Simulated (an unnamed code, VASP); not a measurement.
# Cross-check of CoSi2 between VASP and the unnamed code

Aim: how closely do two programs agree when they are given the same cell, functional and k mesh? The cell is taken from a series of runs on this material, whose earlier steps may have relaxed, scaled, displaced or heated it; both programs get it as it stands.

Program: the unnamed code. Level of theory: plane waves, with VASP 6.6.1 beside it; PBEsol. Results are calculated unless marked as measured.

### Step 1. The starting structure

The structure is trigonal, space group R-3m (No. 166). The conventional cell has a = 3.907 Å, b = 3.907 Å, c = 8.948 Å, α = 90.00°, β = 90.00°, γ = 120.00°. Si has 4 Co at 2.30 to 2.36 Å nearest. Co has 8 Si at 2.30 to 2.36 Å nearest. Farther neighbours are not listed.

Coordinates:

```xyz
3
Lattice="-0.1196 2.6429 2.6429 2.6429 -0.1196 2.6429 2.6429 2.6429 -0.1196" Properties=species:S:1:pos:R:3 pbc="T T T"
Si    1.3261    1.3261    1.3261
Si    3.8401    3.8401    3.8401
Co    0.0000    0.0000    0.0000
```

### Step 2. VASP: zone-centre phonons, PBEsol

Second derivatives magnify differences that forces hide, and they need a tight electronic threshold.

Lines of VASP's logs that name or quote its potential files are left out.

The input, INCAR:

```
SYSTEM = CoSi2
PREC = Accurate
ENCUT = 600
EDIFF = 1E-08
NELM = 120
ISMEAR = 1
SIGMA = 0.2
LREAL = .FALSE.
ALGO = Normal
GGA = PS
NBANDS = 14
LASPH = .TRUE.
LORBIT = 11
LWAVE = .FALSE.
LCHARG = .FALSE.
ISIF = 2
IBRION = 8
GGA_COMPAT = .FALSE.
KPAR = 2
```

The input, POSCAR:

```
CoSi2
1.0
   -0.1195858578      2.6429401671      2.6429401671
    2.6429401671     -0.1195858578      2.6429401671
    2.6429401671      2.6429401671     -0.1195858578
Si Co
2 1
Direct
    0.2566917678      0.2566917678      0.2566917678
    0.7433082322      0.7433082322      0.7433082322
    0.0000000000      0.0000000000      0.0000000000
```

The input, KPOINTS:

```
Automatic mesh
0
Gamma
16 16 16
0 0 0
```

The projector-augmented-wave data sets are Si and Co (PBE family, release 64).

Started as:

```bash
$ mpirun -np 2 vasp_std
```

Numbers of over 12 decimals in the logs are rounded to 6 here.

Log:

```text
[banner, memory and clock lines left out]
running    2 mpi-ranks, on    1 nodes
 distrk:  each k-point on    1 cores,    2 groups
 distr:  one band on    1 cores,    1 groups

 POSCAR found type information on POSCAR SiCo
 POSCAR found :  2 types and       3 ions
|                                                                             |
|               ----> ADVICE to this user running VASP <----                  |
|                                                                             |
|     You enforced a specific xc type in the INCAR file but a different       |
|     [... a line on the potential file left out ...]
|     I HOPE YOU KNOW WHAT YOU ARE DOING!                                     |
|                                                                             |

 LDA part: xc-table for (Slater+PW92), standard interpolation
 POSCAR, INCAR and KPOINTS ok, starting setup
 FFT: planning ... GRIDC
 FFT: planning ... GRID_SOFT
 FFT: planning ... GRID
 WAVECAR not read
 entering main loop
       N       E                     dE             d eps       ncg     rms          rms(c)
DAV:   1     0.688190749370E+02    0.68819E+02   -0.76101E+03 11676   0.130E+03
DAV:   2    -0.184030445464E+02   -0.87222E+02   -0.79408E+02 12186   0.237E+02
DAV:   3    -0.224240788346E+02   -0.40210E+01   -0.38900E+01 15322   0.572E+01
DAV:   4    -0.225071139255E+02   -0.83035E-01   -0.82869E-01 13796   0.766E+00
DAV:   5    -0.225096628396E+02   -0.25489E-02   -0.25484E-02 15766   0.144E+00    0.149E+01
DAV:   6    -0.269812271476E+02   -0.44716E+01   -0.34835E+01 13346   0.128E+02    0.198E+01
DAV:   7    -0.208778641058E+02    0.61034E+01   -0.15289E+01 14762   0.994E+01    0.328E+00
DAV:   8    -0.209024955371E+02   -0.24631E-01   -0.12319E+00 15424   0.907E+00    0.208E+00
DAV:   9    -0.208586368271E+02    0.43859E-01   -0.13225E-01 14218   0.706E+00    0.521E-01
DAV:  10    -0.208579016672E+02    0.73516E-03   -0.10588E-02 16048   0.187E+00    0.194E-01
DAV:  11    -0.208574507073E+02    0.45096E-03   -0.14795E-03 15534   0.770E-01    0.501E-02
DAV:  12    -0.208574716122E+02   -0.20905E-04   -0.11811E-04 17744   0.995E-02    0.208E-02
DAV:  13    -0.208574667827E+02    0.48295E-05   -0.79069E-06 18178   0.445E-02    0.874E-03
DAV:  14    -0.208574665763E+02    0.20643E-06   -0.15692E-06 18534   0.146E-02    0.254E-03
DAV:  15    -0.208574666433E+02   -0.67001E-07   -0.60715E-08 14570   0.279E-03    0.114E-03
DAV:  16    -0.208574666894E+02   -0.46123E-07   -0.13330E-08  8616   0.229E-03    0.430E-04
DAV:  17    -0.208574667041E+02   -0.14711E-07   -0.58816E-09  7748   0.566E-04    0.502E-05
DAV:  18    -0.208574667028E+02    0.13099E-08   -0.75243E-10  7368   0.335E-04
   1 F= -.20857467E+02 E0= -.20857517E+02  d E =0.151408E-03
 Linear response reoptimize wavefunctions to high precision
DAV:   1    -0.208574667028E+02   -0.28649E-10   -0.13452E-10  8076   0.111E-04
 Linear response DOF=           2
 Linear response progress:
  Degree of freedom:   1/  2
       N       E                     dE             d eps       ncg     rms          rms(c)
RMM:   1    -0.203823808352E-01   -0.20382E-01    0.26306E-02 77065   0.126E+00
RMM:   2    -0.177389176054E-01    0.26435E-02   -0.10200E-03 43432   0.551E-01    0.947E-02
RMM:   3    -0.179246499434E-01   -0.18573E-03   -0.50782E-04 50934   0.171E-01    0.522E-02
RMM:   4    -0.181173740935E-01   -0.19272E-03   -0.13878E-04 40671   0.136E-01    0.521E-02
RMM:   5    -0.181135722857E-01    0.38018E-05   -0.42569E-05 40116   0.964E-02    0.758E-03
RMM:   6    -0.181018309503E-01    0.11741E-04   -0.62464E-06 52805   0.183E-02    0.451E-03
RMM:   7    -0.180803043272E-01    0.21527E-04   -0.15101E-06 50260   0.907E-03    0.156E-03
RMM:   8    -0.180907782107E-01   -0.10474E-04   -0.75341E-08 48625   0.419E-03    0.326E-04
RMM:   9    -0.180908830527E-01   -0.10484E-06   -0.51382E-08 57089   0.133E-03    0.148E-04
RMM:  10    -0.180903038886E-01    0.57916E-06   -0.10819E-09 52931   0.446E-04    0.663E-05
RMM:  11    -0.180904678212E-01   -0.16393E-06   -0.49747E-09 54034   0.184E-04    0.160E-05
RMM:  12    -0.180904661711E-01    0.16501E-08   -0.24649E-09 57344   0.615E-05    0.103E-05
 first order change of Fermi-energy   0.24919E+00
 force on displaced ion       1 direction 1 :  -7.371  -0.606  -0.606
 Linear response progress:
  Degree of freedom:   2/  2
       N       E                     dE             d eps       ncg     rms          rms(c)
RMM:   1    -0.175414944042E+00   -0.17541E+00   -0.13430E-01 50977   0.265E+00
RMM:   2    -0.171910242649E+00    0.35047E-02   -0.29759E-03 43876   0.714E-01    0.187E-01
RMM:   3    -0.171846211555E+00    0.64031E-04   -0.53783E-04 48175   0.171E-01    0.109E-01
RMM:   4    -0.172408055499E+00   -0.56184E-03   -0.33829E-04 51114   0.128E-01    0.101E-02
RMM:   5    -0.172391419140E+00    0.16636E-04   -0.16028E-05 51620   0.369E-02    0.811E-03
RMM:   6    -0.172387816319E+00    0.36028E-05   -0.20386E-06 44592   0.160E-02    0.408E-03
RMM:   7    -0.172364542501E+00    0.23274E-04   -0.83165E-07 52717   0.649E-03    0.119E-03
RMM:   8    -0.172356695248E+00    0.78473E-05   -0.46780E-08 49475   0.236E-03    0.450E-04
RMM:   9    -0.172351461281E+00    0.52340E-05   -0.99361E-09 49768   0.948E-04    0.114E-04
RMM:  10    -0.172351733805E+00   -0.27252E-06   -0.41604E-09 53778   0.239E-04    0.352E-05
RMM:  11    -0.172351438318E+00    0.29549E-06   -0.35252E-09 52110   0.108E-04    0.102E-05
RMM:  12    -0.172351498245E+00   -0.59927E-07   -0.35301E-09 57618   0.497E-05    0.264E-06
RMM:  13    -0.172351488871E+00    0.93737E-08   -0.33212E-09 56234   0.295E-05    0.168E-06
 first order change of Fermi-energy   0.59177E-03
 force on displaced ion       3 direction 1 : -10.065  -0.973  -0.973
 Linear response finished
```

Hardware: 2 MPI ranks of Intel Xeon 6975P-C (Granite Rapids), shared host.

Parts of OUTCAR (step 2):

```text
ion  position               nearest neighbor table
   1  0.257  0.257  0.257-   3 2.30   3 2.36   3 2.36   3 2.36   2 2.64   2 2.64   2 2.64   2 2.77
                             2 2.77   2 2.77
   2  0.743  0.743  0.743-   3 2.30   3 2.36   3 2.36   3 2.36   1 2.64   1 2.64   1 2.64   1 2.77
                             1 2.77   1 2.77
   3  0.000  0.000  0.000-   1 2.30   2 2.30   2 2.36   2 2.36   1 2.36   1 2.36   2 2.36   1 2.36

  LATTYP: Found a trigonal (rhomboedric) cell.
 ALAT       =     3.7395943939
 COS(alpha) =     0.4542876831

 Subroutine GETGRP returns: Found 12 space group operations
 (whereof 12 operations were pure point group operations)

The static configuration has the point symmetry D_3d.

 Found    417 irreducible k-points:

   k-points           NKPTS =    417   k-points in BZ     NKDIM =    417   number of bands    NBANDS=     14

   dimension x,y,z NGX =    30 NGY =   30 NGZ =   30
   dimension x,y,z NGXF=    60 NGYF=   60 NGZF=   60

   ENCUT  =  600.0 eV  44.10 Ry    6.64 a.u.   7.47  7.47  7.47*2*pi/ulx,y,z

   NELECT =      17.0000    total number of electrons

 k-points in reciprocal lattice and weights: Automatic mesh
   0.00000000  0.00000000  0.00000000       0.000
   0.06250000  0.00000000 -0.00000000       0.001
   0.12500000  0.00000000 -0.00000000       0.001
   0.18750000  0.00000000 -0.00000000       0.001
   0.25000000  0.00000000 -0.00000000       0.001
   0.31250000  0.00000000 -0.00000000       0.001
   0.37500000  0.00000000 -0.00000000       0.001
   0.43750000  0.00000000  0.00000000       0.001
   0.50000000  0.00000000 -0.00000000       0.001
[...]
-0.43750000  0.50000000  0.43750000       0.001
   0.50000000  0.50000000  0.50000000       0.000

 average (electrostatic) potential at core
       1 -79.5891       2 -79.5891       3 -78.3652

  Total       -2.0997762     -2.0997762     -2.0997762      1.0512523      1.0512523      1.0512523
  in kB      -85.3280235    -85.3280235    -85.3280235     42.7194492     42.7194492     42.7194492
  external PRESSURE =     -85.3280235 kB  Pullay stress =       0.0000000 kB

  energy-cutoff  :      600.00
  volume of cell :       39.43
      direct lattice vectors                 reciprocal lattice vectors
    -0.119585858  2.642940167  2.642940167    -0.176804250  0.185183290  0.185183290
     2.642940167 -0.119585858  2.642940167     0.185183290 -0.176804250  0.185183290
     2.642940167  2.642940167 -0.119585858     0.185183290  0.185183290 -0.176804250

 POSITION                                       TOTAL-FORCE (eV/Angst)
 -----------------------------------------------------------------------------------
      1.32615      1.32615      1.32615         0.001183      0.001183      0.001183
      3.84015      3.84015      3.84015        -0.001183     -0.001183     -0.001183
      0.00000      0.00000      0.00000         0.000000      0.000000      0.000000
 -----------------------------------------------------------------------------------
    total drift:                                0.000000     -0.000000      0.000000

 Eigenvectors and eigenvalues of the dynamical matrix
 ----------------------------------------------------

   1 f  =   10.102349 THz    63.474930 2PiTHz  336.978085 cm-1    41.779939 meV
             X         Y         Z           dx          dy          dz
      1.326145  1.326145  1.326145     0.292103    0.292103    0.292103
      3.840149  3.840149  3.840149     0.292103    0.292103    0.292103
      0.000000  0.000000  0.000000    -0.403343   -0.403343   -0.403343

   2 f  =    9.855010 THz    61.920856 2PiTHz  328.727761 cm-1    40.757030 meV
             X         Y         Z           dx          dy          dz
      1.326145  1.326145  1.326145    -0.408248   -0.408248   -0.408248
      3.840149  3.840149  3.840149     0.408248    0.408248    0.408248
      0.000000  0.000000  0.000000     0.000000   -0.000000    0.000000

   3 f  =    8.842663 THz    55.560089 2PiTHz  294.959484 cm-1    36.570299 meV
             X         Y         Z           dx          dy          dz
      1.326145  1.326145  1.326145    -0.115861   -0.431898    0.547759
      3.840149  3.840149  3.840149     0.115861    0.431898   -0.547759
      0.000000  0.000000  0.000000    -0.000000    0.000000    0.000000

   4 f  =    8.842663 THz    55.560089 2PiTHz  294.959484 cm-1    36.570299 meV
             X         Y         Z           dx          dy          dz
      1.326145  1.326145  1.326145    -0.565606    0.383141    0.182465
      3.840149  3.840149  3.840149     0.565606   -0.383141   -0.182465
      0.000000  0.000000  0.000000    -0.000000    0.000000    0.000000

   5 f  =    8.789658 THz    55.227052 2PiTHz  293.191444 cm-1    36.351090 meV
             X         Y         Z           dx          dy          dz
      1.326145  1.326145  1.326145     0.357746   -0.357746   -0.000000
      3.840149  3.840149  3.840149     0.357746   -0.357746    0.000000
      0.000000  0.000000  0.000000    -0.494000    0.494000    0.000000

   6 f  =    8.789658 THz    55.227052 2PiTHz  293.191444 cm-1    36.351090 meV
             X         Y         Z           dx          dy          dz
      1.326145  1.326145  1.326145     0.206545    0.206545   -0.413089
      3.840149  3.840149  3.840149     0.206545    0.206545   -0.413089
      0.000000  0.000000  0.000000    -0.285211   -0.285211    0.570422

   7 f/i=    0.000588 THz     0.003695 2PiTHz    0.019614 cm-1     0.002432 meV
             X         Y         Z           dx          dy          dz
      1.326145  1.326145  1.326145     0.285206    0.285206    0.285206
      3.840149  3.840149  3.840149     0.285206    0.285206    0.285206
      0.000000  0.000000  0.000000     0.413096    0.413096    0.413096

   8 f/i=    0.000649 THz     0.004077 2PiTHz    0.021644 cm-1     0.002683 meV
             X         Y         Z           dx          dy          dz
      1.326145  1.326145  1.326145     0.334067   -0.362781    0.028714
      3.840149  3.840149  3.840149     0.334067   -0.362781    0.028714
      0.000000  0.000000  0.000000     0.483851   -0.525440    0.041588

   9 f/i=    0.000649 THz     0.004077 2PiTHz    0.021644 cm-1     0.002683 meV
             X         Y         Z           dx          dy          dz
      1.326145  1.326145  1.326145    -0.226030   -0.176296    0.402326
      3.840149  3.840149  3.840149    -0.226030   -0.176296    0.402326
      0.000000  0.000000  0.000000    -0.327374   -0.255341    0.582714

 ELASTIC MODULI CONTR FROM IONIC RELAXATION (kBar)
 Direction    XX          YY          ZZ          XY          YZ          ZX
 --------------------------------------------------------------------------------
 XX         -48.2933     22.1799     22.1799    -73.4250     99.4103    -71.4882
 YY          22.1799    -48.2933     22.1799    -71.4882    -73.4250     99.4103
 ZZ          22.1799     22.1799    -48.2933     99.4103    -71.4882    -73.4250
 XY         -73.4250    -71.4882     99.4103   -454.9125    -35.7315    -35.7315
 YZ          99.4103    -73.4250    -71.4882    -35.7315   -454.9125    -35.7315
 ZX         -71.4882     99.4103    -73.4250    -35.7315    -35.7315   -454.9125
 --------------------------------------------------------------------------------
```

This run has no spin polarisation, so a moment on Co, if there is one, isn't seen. Its electron count is odd, so without a moment it is a metal by construction.

(Continued in part 2 of 2.)

[Lines on the potential files, build, host, timing and source positions are cut from VASP's logs without a mark.]

[Logs are printed without paths, hosts, clocks, repeated set-up lines and the standing remarks that a program may print on its own settings, such as how far it seeks lower states.]

[Hosts, paths, dates, database ids (printed as entryN), source tags and the programs' standing remarks are cut or masked in the printed files.]

[VASP runs that did not converge can be left out without a line of their own.]
